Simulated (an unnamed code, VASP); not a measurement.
# ZnSe (Stilleite): VASP beside the unnamed code, part 2 of 2

Wanted: the spread between two codes on one cell, functional and k mesh. The cell is taken from a series of runs on this material, whose earlier steps may have relaxed, scaled, displaced or heated it; both programs get it as it stands.

VASP 6.6.1 and the unnamed code.

So far: Set-up; VASP: zone-centre phonons, PBE.

## (3) the unnamed code: zone-centre phonons, PBE

Level of this step: the unnamed code beside VASP: Kohn-Sham DFT, plane waves, PBE (unnamed code).

The unnamed code runs on its PAW soft_1 files.

The same cell, functional and mesh now go to the unnamed code, which takes its cutoff from its data sets.

The input, input.yaml:

```yaml
crystal:
  lattice:
    - [0.0, 2.837651373, 2.8987372598]
    - [2.837651373, 0.0, 2.8987372598]
    - [2.837651373, 2.837651373, 0.0]
  atoms:
    - { symbol: Zn, position: [0.0, 0.0, 0.0] }
    - { symbol: Se, position: [0.75, 0.75, 0.75] }
kpoints:
  mp_grid: { grid: [12, 12, 12] }
hamiltonian:
  xc: pbe
  pseudopotentials: { kind: paw, paw: { folder: soft_1 } }
scf:
  occupations: { method: fixed }
output:
  eigenvalues: true
phonons:
  method: dfpt
  dielectric: true
  rigid_motions: translations
```

Started as:

```bash
dft run input.yaml --threads 4 --pin off --max-ram 10240MiB --backend cpu --events-out ev --progress --plain --runs-dir out
```

Numbers of over 12 decimals in the logs are rounded to 6 here.

The log of the run:

```text
Engine: dft, x86_64-unknown-linux-gnu
Pseudopotentials: kind: paw
Pseudopotential: Zn, paw, valence charge 12, recommended cutoff 420 eV (normal), soft_1/Zn.paw
Pseudopotential: Se, paw, valence charge 16, recommended cutoff 420 eV (normal), soft_1/Se.paw
Functional definition: PBE
  parameter kappa = 0.804
  parameter beta = 0.066725
  exchange = pbe_x(kappa = kappa, mu = beta*pi^2/3)
  correlation = pbe_c(beta = beta)
Crystal: 2 atoms, lattice volume = 46.683 Å³
Basis set: ecut = 420 eV, 909 PW (Γ), exchange–correlation on 60×60×60 points (8 copies of the dense FFT grid, shifted against one another)
Bands: 18, of which v1, the nominal top of the filled ones, is band 14 counted from 1 (13 counted from 0)
Symmetry: 8 space group operations
k-points: 868 of 1728 (irreducible under 1 space group operation, time reversal used)
Non-local potential: Zn, projectors of the file, l = 0: 2, l = 1: 2, l = 2: 3, l = 3: 1
Non-local potential: Se, projectors of the file, l = 0: 2, l = 1: 2, l = 2: 3, l = 3: 1
PAW form: soft (Blöchl's): semilocal exchange-correlation on the pseudo side does not see the compensation charge
PAW one-centre angular grid: Zn, 590 points (default); XC on 64 Gauss nodes
PAW one-centre angular grid: Se, 590 points (default); XC on 64 Gauss nodes
Initial density: superposition of atomic densities (chi_scale 0.1, normalization cell, long waves kept (reshape's long-wave potential 0.00 eV rms))
Initial wavefunctions: pseudopotential atomic-orbital guess
Functional: x = pbe(κ = 0.804, μ = 0.219515), c = pbe(β = 0.066725)
SCF iter   1: F=—  HF=-8789.888355 eV  |F-HF|=—  |Δ(HF+E_count)|=         —  Δρ=6.12e-2  dr2=1.08e0  ethr=3.10e-3  ⟨swp⟩=4.4  Hψ=75340  notcnv=0  defer=1415
preconditioner: auto → none  [insulator: Δε(μ)=1.006 eV  Ē_g=12.670 eV  n_scr=14 (ndim 8)  ℏωp=23.1 eV  f_vac=0.068  ε∞_Penn≈4.3]
SCF iter   2: F=—  HF=-8789.639993 eV  |F-HF|=—  |Δ(HF+E_count)|=   2.48e-1  Δρ=2.53e-2  dr2=2.03e-1  ethr=3.10e-3  ⟨swp⟩=3.0  Hψ=34493  notcnv=0  defer=1677
SCF iter   3: F=—  HF=-8789.551595 eV  |F-HF|=—  |Δ(HF+E_count)|=   8.84e-2  Δρ=1.22e-2  dr2=3.64e-2  ethr=7.24e-4  ⟨swp⟩=2.0  Hψ=31322  notcnv=0  defer=1664
SCF iter   4: F=—  HF=-8789.546081 eV  |F-HF|=—  |Δ(HF+E_count)|=   5.51e-3  Δρ=2.78e-3  dr2=2.09e-3  ethr=1.30e-4  ⟨swp⟩=2.0  Hψ=31310  notcnv=0  defer=1674
SCF iter   5: F=—  HF=-8789.546332 eV  |F-HF|=—  |Δ(HF+E_count)|=   2.51e-4  Δρ=1.02e-3  dr2=3.16e-4  ethr=7.46e-6  ⟨swp⟩=2.0  Hψ=25178  notcnv=0  defer=1734
SCF iter   6: F=—  HF=-8789.546422 eV  |F-HF|=—  |Δ(HF+E_count)|=   8.94e-5  Δρ=6.48e-5  dr2=1.63e-6  ethr=1.13e-6  ⟨swp⟩=2.9  Hψ=29075  notcnv=0  defer=1735
SCF iter   7: F=—  HF=-8789.546422 eV  |F-HF|=—  |Δ(HF+E_count)|=   6.16e-8  Δρ=2.83e-5  dr2=3.22e-7  ethr=5.81e-9  ⟨swp⟩=2.0  Hψ=27776  notcnv=0  defer=12
SCF iter   8: F=—  HF=-8789.546422 eV  |F-HF|=—  |Δ(HF+E_count)|=   5.89e-8  Δρ=9.49e-6  dr2=2.23e-8  ethr=1.15e-9  ⟨swp⟩=2.0  Hψ=22568  notcnv=0  defer=12
SCF iter   9: F=—  HF=-8789.546422 eV  |F-HF|=—  |Δ(HF+E_count)|=   1.86e-9  Δρ=9.10e-7  dr2=2.31e-10  ethr=7.97e-11  ⟨swp⟩=2.0  Hψ=21802  notcnv=0  defer=12
SCF iter  10: F=-8789.546422 eV  HF=-8789.546422 eV  |F-HF|=0.00e0  |Δ(HF+E_count)|=  7.64e-11  Δρ=6.02e-8  dr2=1.24e-12  ethr=1.00e-12  ⟨swp⟩=8.5  Hψ=96326  notcnv=0
SCF 1 converged in 10 iterations: F = -8789.546422 eV  dr2 = 1.24e-12
  greatest PAW one-centre occupation: 1.000 electrons in one spin orbital (limit 2), on the Se atom at site 1 (counted from 0), in its partial waves of l = 2
NSCF: frozen V_eff on 3 k-points
DFPT response loops at Γ: preconditioner auto → none (the input reference at scf.mixing.eps_inf says where Resta's filter doesn't serve); β = 0.50; Broyden in place of MSR1
── the response to a field inside a basis, on 14×14×14 k-points: an SCF that follows is theirs, and a resumed run solves both again ──
Bands: 15, of which v1, the nominal top of the filled ones, is band 14 counted from 1 (13 counted from 0)
k-points: 735
Initial density: handed on by an earlier stage of this run
Initial wavefunctions: pseudopotential atomic-orbital guess (no wavefunctions were taken with the density)
Eigensolver: Dense (735 Hₖ)
SCF iter   1: F=—  HF=-8789.545774 eV  |F-HF|=—  |Δ(HF+E_count)|=         —  Δρ=2.54e-4  dr2=1.07e-5  ethr=1.00e-1
preconditioner: auto → none  [insulator: Δε(μ)=1.238 eV  Ē_g=9.371 eV  n_scr=14 (ndim 8)  ℏωp=23.1 eV  f_vac=0.126  ε∞_Penn≈7.1]
SCF iter   2: F=—  HF=-8789.545772 eV  |F-HF|=—  |Δ(HF+E_count)|=   1.70e-6  Δρ=2.89e-4  dr2=1.67e-5  ethr=3.81e-8
SCF iter   3: F=—  HF=-8789.545781 eV  |F-HF|=—  |Δ(HF+E_count)|=   8.96e-6  Δρ=2.58e-4  dr2=1.82e-5  ethr=3.81e-8
SCF iter   4: F=-8789.545772 eV  HF=-8789.545772 eV  |F-HF|=2.04e-8  |Δ(HF+E_count)|=   9.05e-6  Δρ=1.41e-5  dr2=4.72e-8  ethr=3.81e-8
SCF 1 converged in 4 iterations: F = -8789.545772 eV  dr2 = 4.72e-8
DFPT response loops at Γ: mixed as the last ones told, above
WARN: field response: ε∞ stands inside a basis, on 14×14×14 points; the force constants stand on the 12×12×12 k-mesh, whose period is 12.00 times the interband length at k = (0.0000, 0.0000, 0.0000), direct gap 1.156 eV, under 14: take them and everything formed from them as unconverged, and compare with a denser kpoints.mp_grid
SCF converged after 10 iterations
Free energy (F): -8789.546422 eV
Harris-Foulkes:  -8789.546422 eV  (|F-HF|=0.00e0)
Internal energy: -8789.546422 eV  (E = F + TS)
E sigma→0 (E₀):  -8789.546422 eV
Fermi energy:    6.229928 eV
--- Per-component energies (eV) ---
  E_band       = -395.683384
  E_kinetic    = 257.611069
  E_local      = -4877.673979  (includes V_loc(G=0)·N_el)
  E_nonlocal   = 466.193852
  E_hartree    = 2254.016308
  E_xc         = -163.227568
  E_vxc        = -140.983868  (∫ρ·V_xc dr)
  E_paw        = -4028.258593  (= ΣΔE_a)
  E_vpaw       = -608.862463  (= ΣTr[D̂ρ^β])
  E_aug_tail   = -0.000619  (compensation charges beyond the density's cutoff)
  E_ewald      = -2698.206890
  E_smearing   = -0.000000  (= −TS)
  E_closure    = 0.000000  (closes the sum)
  Σ components = -8789.546422   (vs F -8789.546422, Δ=0.00e0)
--- Band table (eV; the first three rows and the last of 868) ---
  k-point 0: bands = [... 10 lower, 0.1005, 6.1500, 6.2299, 6.2299, 7.3861, 12.0194, 12.0194, 12.0288]
  k-point 1: bands = [... 10 lower, 0.0995, 5.4606, 6.1075, 6.1651, 8.0011, 11.9413, 12.1389, 12.1459]
  k-point 2: bands = [... 10 lower, 0.0981, 4.3297, 5.9261, 5.9991, 8.6616, 12.0364, 12.4132, 12.4215]
  k-point 867: bands = [... 10 lower, 0.2484, 1.1393, 5.3112, 5.4331, 8.6963, 12.5239, 12.6804, 14.6998]
--- Phonons (Γ-DFPT): 4 representative perturbations + reference, on 868 of 1728 k-points (Σ response iterations 12) ---
  k mesh reduced under 1 symmetry operation, with k and −k counted as one. Each operation leaves every solved perturbation unchanged. A smaller set is not considered because the run solves the response to a homogeneous field
  ASR residual: 4.460e-5 → 0.000e0 eV/Å²; symmetrization residual: 2.781e-6 eV/Å²
  ASR residual per site (eV/Å²): 8.07e-6 4.46e-5
  Γ frequencies (cm⁻¹): 0.00 0.00 0.00 197.14 197.14 198.37
  ε∞ (high-frequency dielectric tensor):
        7.313357    -0.000000    -0.000000
       -0.000000     7.313357    -0.000000
       -0.000000    -0.000000     7.386229
  ε⁰ (static dielectric tensor: ions relaxed, cell fixed):
       10.546272    -0.000000    -0.000000
       -0.000000    10.546272    -0.000000
       -0.000000    -0.000000    10.797169
  ε⁰ − ε∞ (ionic part):
        3.232915     0.000000    -0.000000
        0.000000     3.232915    -0.000000
       -0.000000    -0.000000     3.410940
  softest optical mode at Γ: 197.14 cm⁻¹; the repairs (sum rule, projections) moved no ω² at Γ by more than (0.47 cm⁻¹)²
  Born effective charges Z* (e; rows j = field, columns β = displacement):
    site 0:
         2.06485    0.00000   -0.00000
         0.00000    2.06485   -0.00000
        -0.00000   -0.00000    2.13421
    site 1:
        -2.06485   -0.00000    0.00000
        -0.00000   -2.06485    0.00000
         0.00000    0.00000   -2.13421
  Z* charge neutrality: 1.120e-3 e pre-enforcement
  solved inside a basis spanned on kpoints, on 14×14×14 k-points transformed towards the longest dipole: ε∞ is read to err by 2.0e-2, Z* by 1.8e-2 e (field_mesh: kpoints solves on kpoints); Z* is corrected for what the basis lacks
  optical modes at Γ without the LO–TO term, one row a degenerate level:
      ω (cm⁻¹)  modes    IR ((D/Å)²/amu)
        197.14      2             5.5002
        198.37      1             2.9379
  optical modes at Γ + LO–TO along q̂ = [1.0000, 0.0000, 0.0000]:
      ω (cm⁻¹)  modes    IR ((D/Å)²/amu)
        197.14      1             2.7501
        198.37      1             2.9379
        236.74      1             2.7501
  optical modes at Γ + LO–TO along q̂ = [0.0000, 1.0000, 0.0000]:
      ω (cm⁻¹)  modes    IR ((D/Å)²/amu)
        197.14      1             2.7501
        198.37      1             2.9379
        236.74      1             2.7501
  optical modes at Γ + LO–TO along q̂ = [0.0000, 0.0000, 1.0000]:
      ω (cm⁻¹)  modes    IR ((D/Å)²/amu)
        197.14      2             5.5002
        239.84      1             2.9379
```

The job ended after 6.1 min (4 threads of AMD EPYC (Zen 3), shared host; peak memory 3.5 GiB).

## (4) Comparison

Known differences besides the potentials themselves: fixed occupations in the unnamed code, narrow Gaussian smearing in VASP; VASP's response is taken on the typed mesh, the unnamed code refines its own for the field response alone; the data sets hold 28 valence electrons in the unnamed code (on its PAW soft_1 files) and 18 in VASP; the cutoff is 420 eV in the unnamed code and 500 eV in VASP. Total energies have different zeros and are not compared.

The two programs side by side:

| quantity | unnamed code | VASP | difference |
| --- | --- | --- | --- |
| ε∞ xx | 7.31 | 7.40 | -1.20 % |
| ε∞ yy | 7.31 | 7.40 | -1.20 % |
| ε∞ zz | 7.39 | 7.45 | -0.87 % |
| Born charge of Zn1 (mean of the diagonal) (e) | 2.09 | 2.10 | -0.01 |
| Born charge of Se2 (mean of the diagonal) (e) | -2.09 | -2.10 | +0.01 |
| optical mode 1 to 2 (cm⁻¹) | 197.1 | 199.9 | -1.39 % |
| optical mode 3 (cm⁻¹) | 198.4 | 200.5 | -1.04 % |

Modes are paired by rising frequency, not by their patterns, so a pair may set unlike modes beside each other; they are those without the splitting of longitudinal modes.

## (5) Summary of results

| Item | Value |
| --- | --- |
| r.m.s. difference of the optical zone-centre modes, each program's sorted by frequency (zone-centre phonons, PBE) | 2.6 cm⁻¹ |
| difference in optical mode 1 to 2 (zone-centre phonons, PBE) | -1.4 % |

What this shows: The r.m.s. difference of the optical zone-centre modes, each program's sorted by frequency is 2.6 cm⁻¹ (zone-centre phonons, PBE). The data sets hold unlike numbers of valence electrons (28 in the unnamed code and 18 in VASP), so part of the differences may come from the potentials. Among the rows given in per cent, the largest difference of the zone-centre phonons, PBE pair is in optical mode 1 to 2, -1.4 %. Such differences can come from data sets, numerical settings and the points named under the comparisons, not from the functional's error against experiment.

[Lines on the potential files, build, host, timing and source positions are cut from VASP's logs without a mark.]

[Logs are printed without paths, hosts, clocks, repeated set-up lines and the standing remarks that a program may print on its own settings, such as how far it seeks lower states.]

[Hosts, paths, dates, database ids (printed as entryN), source tags and the programs' standing remarks are cut or masked in the printed files.]

[VASP runs that did not converge can be left out without a line of their own.]
